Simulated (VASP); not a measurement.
# RbCdF3: time-dependent DFT spectra, part 2 of 2

Aim: the absorption of RbCdF3 from time-dependent DFT with and without exact exchange. The cell has space group Pm-3m, a computed entry that need not be the common form of this compound. The start is a computed cell from the Materials Project.

VASP 6.6.1, plane waves and PAW; the level of theory is named at each step.

So far. Step 11 (Random-phase approximation on PBE0): The lowest excitation lies at 7.690 eV, +4 meV against the direct gap of these orbitals. No second mesh in this session tests these energies, peaks and heights. Step 12 (Dielectric constant): The mean electronic (clamped-ion) dielectric constant is 2.48.

### Step 15. Casida equation on PBE-EpsX (continued)

The imaginary dielectric function has structure finer than the step of the table below, so its rows give means over 1 eV, whole bins alone (the curve runs from 0 to 25 eV). Peaks (eV: height): xx 8.5: 2.22, 9.2: 3.67, 10.3: 1.40, 12.3: 0.794; zz 8.5: 2.21, 9.2: 3.67, 10.3: 1.39, 12.3: 0.772.

From 6 filled and 4 empty bands alone, without any pair above OMEGAMAX = 25 eV, so strength is missing wherever others contribute; lines are broadened by CSHIFT, which also makes the tail under the first line. Imaginary dielectric function against photon energy; means over each step:

```tsv
photon energy (eV)	xx	zz
1	5.4e-4	5.2e-4
2	0.00112	0.00112
3	0.00191	0.00191
4	0.00308	0.00306
5	0.00509	0.00506
6	0.00934	0.00925
7	0.0228	0.0225
8	0.409	0.400
9	1.29	1.29
10	0.551	0.549
11	0.441	0.426
12	0.481	0.492
13	0.479	0.477
14	0.209	0.206
15	0.109	0.0910
16	0.0328	0.0295
17	0.00531	0.00504
18	0.00314	0.00304
19	0.00217	0.00211
20	0.00161	0.00157
21	0.00124	0.00122
22	1.0e-3	9.8e-4
23	8.1e-4	7.9e-4
24	6.7e-4	6.6e-4
```

Some of the lowest 40 states alone, with states under 2.5 meV apart joined, scaled to the strongest line shown. Lines of the exciton spectrum (strongest = 100):

```tsv
position (eV)	lines merged	oscillator strength
8.484	3	63
8.697	3	0.0
9.203	3	100
9.433	2	0.0
9.438	3	0.0
9.496	1	0.0
9.498	2	0.0
9.565	3	0.0
9.648	3	1.0
9.672	1	0.0
9.681	3	0.0
9.738	3	0.0
```

The lowest excitation lies at 8.483 eV, -1074 meV against the direct gap of these orbitals. No second mesh in this session tests these energies, peaks and heights, and most of the distance from the gap can be the mesh's own exchange term.

### Step 16. Random-phase approximation on PBE-EpsX

This step: RPA spectrum on PBE-EpsX; plane waves and PAW (Cd, Rb_sv, F) (VASP 6.6.1).

File INCAR:

```
SYSTEM = RbCdF3
PREC = Accurate
ENCUT = 420
ISMEAR = 0
SIGMA = 0.01
LREAL = .FALSE.
LHFCALC = .TRUE.
AEXX = 0.403
GGA = PE
LASPH = .TRUE.
NBANDS = 40
PRECFOCK = Fast
ALGO = TDHF
NBANDSO = 6
NBANDSV = 4
OMEGAMAX = 25
NEDOS = 1000
CSHIFT = 0.1
LWAVE = .FALSE.
LCHARG = .FALSE.
ANTIRES = 0
LFXC = .FALSE.
LADDER = .FALSE.
```

File POSCAR:

```
RbCdF3
1.0
    4.4249807300      0.0000000000      0.0000000000
    0.0000000000      4.4249807300      0.0000000000
    0.0000000000      0.0000000000      4.4249807300
Cd Rb F
1 1 3
Direct
    0.5000000000      0.5000000000      0.5000000000
    0.0000000000      0.0000000000      0.0000000000
    0.0000000000      0.5000000000      0.5000000000
    0.5000000000      0.0000000000      0.5000000000
    0.5000000000      0.5000000000      0.0000000000
```

File KPOINTS:

```
Automatic mesh
0
Gamma
4 4 4
0 0 0
```

The projector-augmented-wave data sets are Cd, Rb_sv and F (PBE family, release 64).

On the command line:

```console
> mpirun -np 4 vasp_std
```

It took 8.4 s on 4 MPI ranks of AMD EPYC 7R43, shared host; peak memory 0.66 GiB.

Numbers from this step:

| Item | Value |
| --- | --- |
| lowest excitation | 9.560 eV |

The imaginary dielectric function has structure finer than the step of the table below, so its rows give means over 1 eV, whole bins alone (the curve runs from 0 to 25 eV). Peaks (eV: height): xx 10.6: 1.53, 11.3: 1.35, 12.5: 0.996, 12.8: 0.977, 13.8: 0.777, 14.6: 0.844, 15.5: 1.03; zz 10.6: 1.53, 11.3: 1.35, 12.5: 0.995, 12.8: 0.978, 13.8: 0.777, 14.6: 0.844, 15.5: 1.01.

From 6 filled and 4 empty bands alone, without any pair above OMEGAMAX = 25 eV, so strength is missing wherever others contribute; lines are broadened by CSHIFT, which also makes the tail under the first line. The imaginary dielectric function by photon energy; means over each step:

```tsv
photon energy (eV)	xx	zz
1	2.6e-4	2.6e-4
2	5.4e-4	5.4e-4
3	8.7e-4	8.7e-4
4	0.00130	0.00130
5	0.00190	0.00189
6	0.00280	0.00279
7	0.00439	0.00437
8	0.00791	0.00789
9	0.0384	0.0384
10	0.168	0.168
11	0.817	0.817
12	0.513	0.509
13	0.666	0.666
14	0.566	0.565
15	0.746	0.744
16	0.441	0.407
17	0.0571	0.0538
18	0.0103	0.00984
19	0.00545	0.00529
20	0.00350	0.00342
21	0.00246	0.00240
22	0.00183	0.00179
23	0.00142	0.00139
24	0.00112	0.00111
```

The lowest excitation lies at 9.560 eV, +4 meV against the direct gap of these orbitals. No second mesh in this session tests these energies, peaks and heights.

### Step 17. Summary

This step: time-dependent LDA, PBE0, PBE-EpsX; plane waves and PAW (VASP 6.6.1).

Derived from the runs above.

Cost is wall time times ranks on a shared host, for this step alone, without the steps before it. Excitations by level:

```tsv
level	first excitation (eV)	cost (core minutes)
Casida equation on LDA	4.457	0.81
random phases on LDA	4.459	0.87
Casida equation on PBE0	7.073	0.96
random phases on PBE0	7.69	0.69
Casida equation on PBE-EpsX	8.483	0.79
random phases on PBE-EpsX	9.56	0.56
```

### Step 18. What came out

```yaml
casida_equation_on_lda: lowest vertical excitation 4.457 eV; direct gap 4.454 eV
rpa_on_lda: lowest vertical excitation 4.459 eV; direct gap 4.454 eV
casida_equation_on_pbe0: lowest vertical excitation 7.073 eV; direct gap 7.686 eV
rpa_on_pbe0: lowest vertical excitation 7.690 eV; direct gap 7.686 eV
casida_equation_on_pbe_epsx: lowest vertical excitation 8.483 eV; direct gap 9.556 eV
rpa_on_pbe_epsx: lowest vertical excitation 9.560 eV; direct gap 9.556 eV
```

What this shows: Time-dependent PBE0 puts the lowest vertical singlet excitation at 7.073 eV, 0.61 eV below the direct gap of 7.686 eV; the states within 10 meV of it carry 29 % of the strength of the strongest such group among the lowest 40 states. Time-dependent PBE-EpsX puts the lowest vertical singlet excitation at 8.483 eV, 1.07 eV below the direct gap of 9.556 eV; the states within 10 meV of it carry 63 % of the strength of the strongest such group among the lowest 40 states. The exchange-correlation kernel and the attraction move the centre of weight of eps2 xx over the computed range by -1.60 eV against the run in the random-phase approximation on PBE0 (PBE0). The LDA kernel binds nothing: its lowest excitation, 4.457 eV, sits at the direct gap of 4.454 eV. For the hybrids, on a mesh this coarse most of the distance from the gap can come from the q = 0 term of the exact exchange, which falls with the number of k points, so it doesn't show which functional binds an exciton. These are vertical excitations; an indirect gap can lie lower. The spectra were run on one mesh, so the distance from the gap isn't shown to be converged; coarse meshes tend to overstate it. Direct gaps by functional: 4.454 eV at LDA, 7.686 eV at PBE0 and 9.556 eV at PBE-EpsX. Exact exchange widens them. Unscreened exchange converges slowly with the mesh, in the gaps as in the binding, and the two errors partly cancel in the excitation energy. Only the bands set by NBANDSO and NBANDSV form pairs, and any pair above OMEGAMAX = 25 eV is dropped, so the spectrum is that of this window; the window can cut degenerate bands. Spin-orbit coupling is left out; with Cd and Rb in the cell it can split or shift band edges, by an amount that depends on which atoms form them and isn't tested here. The given cell is kept, although it stands at -8.1 GPa at LDA and ENCUT = 420 eV, which holds the mismatch of the given cell with this functional and any basis-set error; the relaxation of the atoms, at LDA and ENCUT = 520 eV, gave -3.7 GPa. Not tabulated here, as repeats of values shown or as unfit to read for their mesh, reference level or band range: gaps (empty bands, relaxation); eps2 curves (empty bands); eps1 curves and static values (Casida equation, empty bands, random phases); line lists of runs without attraction (Casida equation, random phases).

[Lines on the potential files, build, host, timing and source positions are cut from VASP's logs without a mark.]

[Logs are printed without paths, hosts, clocks, repeated set-up lines and the standing remarks that a program may print on its own settings, such as how far it seeks lower states.]

[Hosts, paths, dates, database ids (printed as entryN), source tags and the programs' standing remarks are cut or masked in the printed files.]

[Pressures printed for these runs are not shown converged in the cutoff: they can be off by several GPa and have the wrong sign.]

[In band tables of VASP the shares of atoms and orbitals are scaled to a sum of 1 inside the atoms' spheres.]
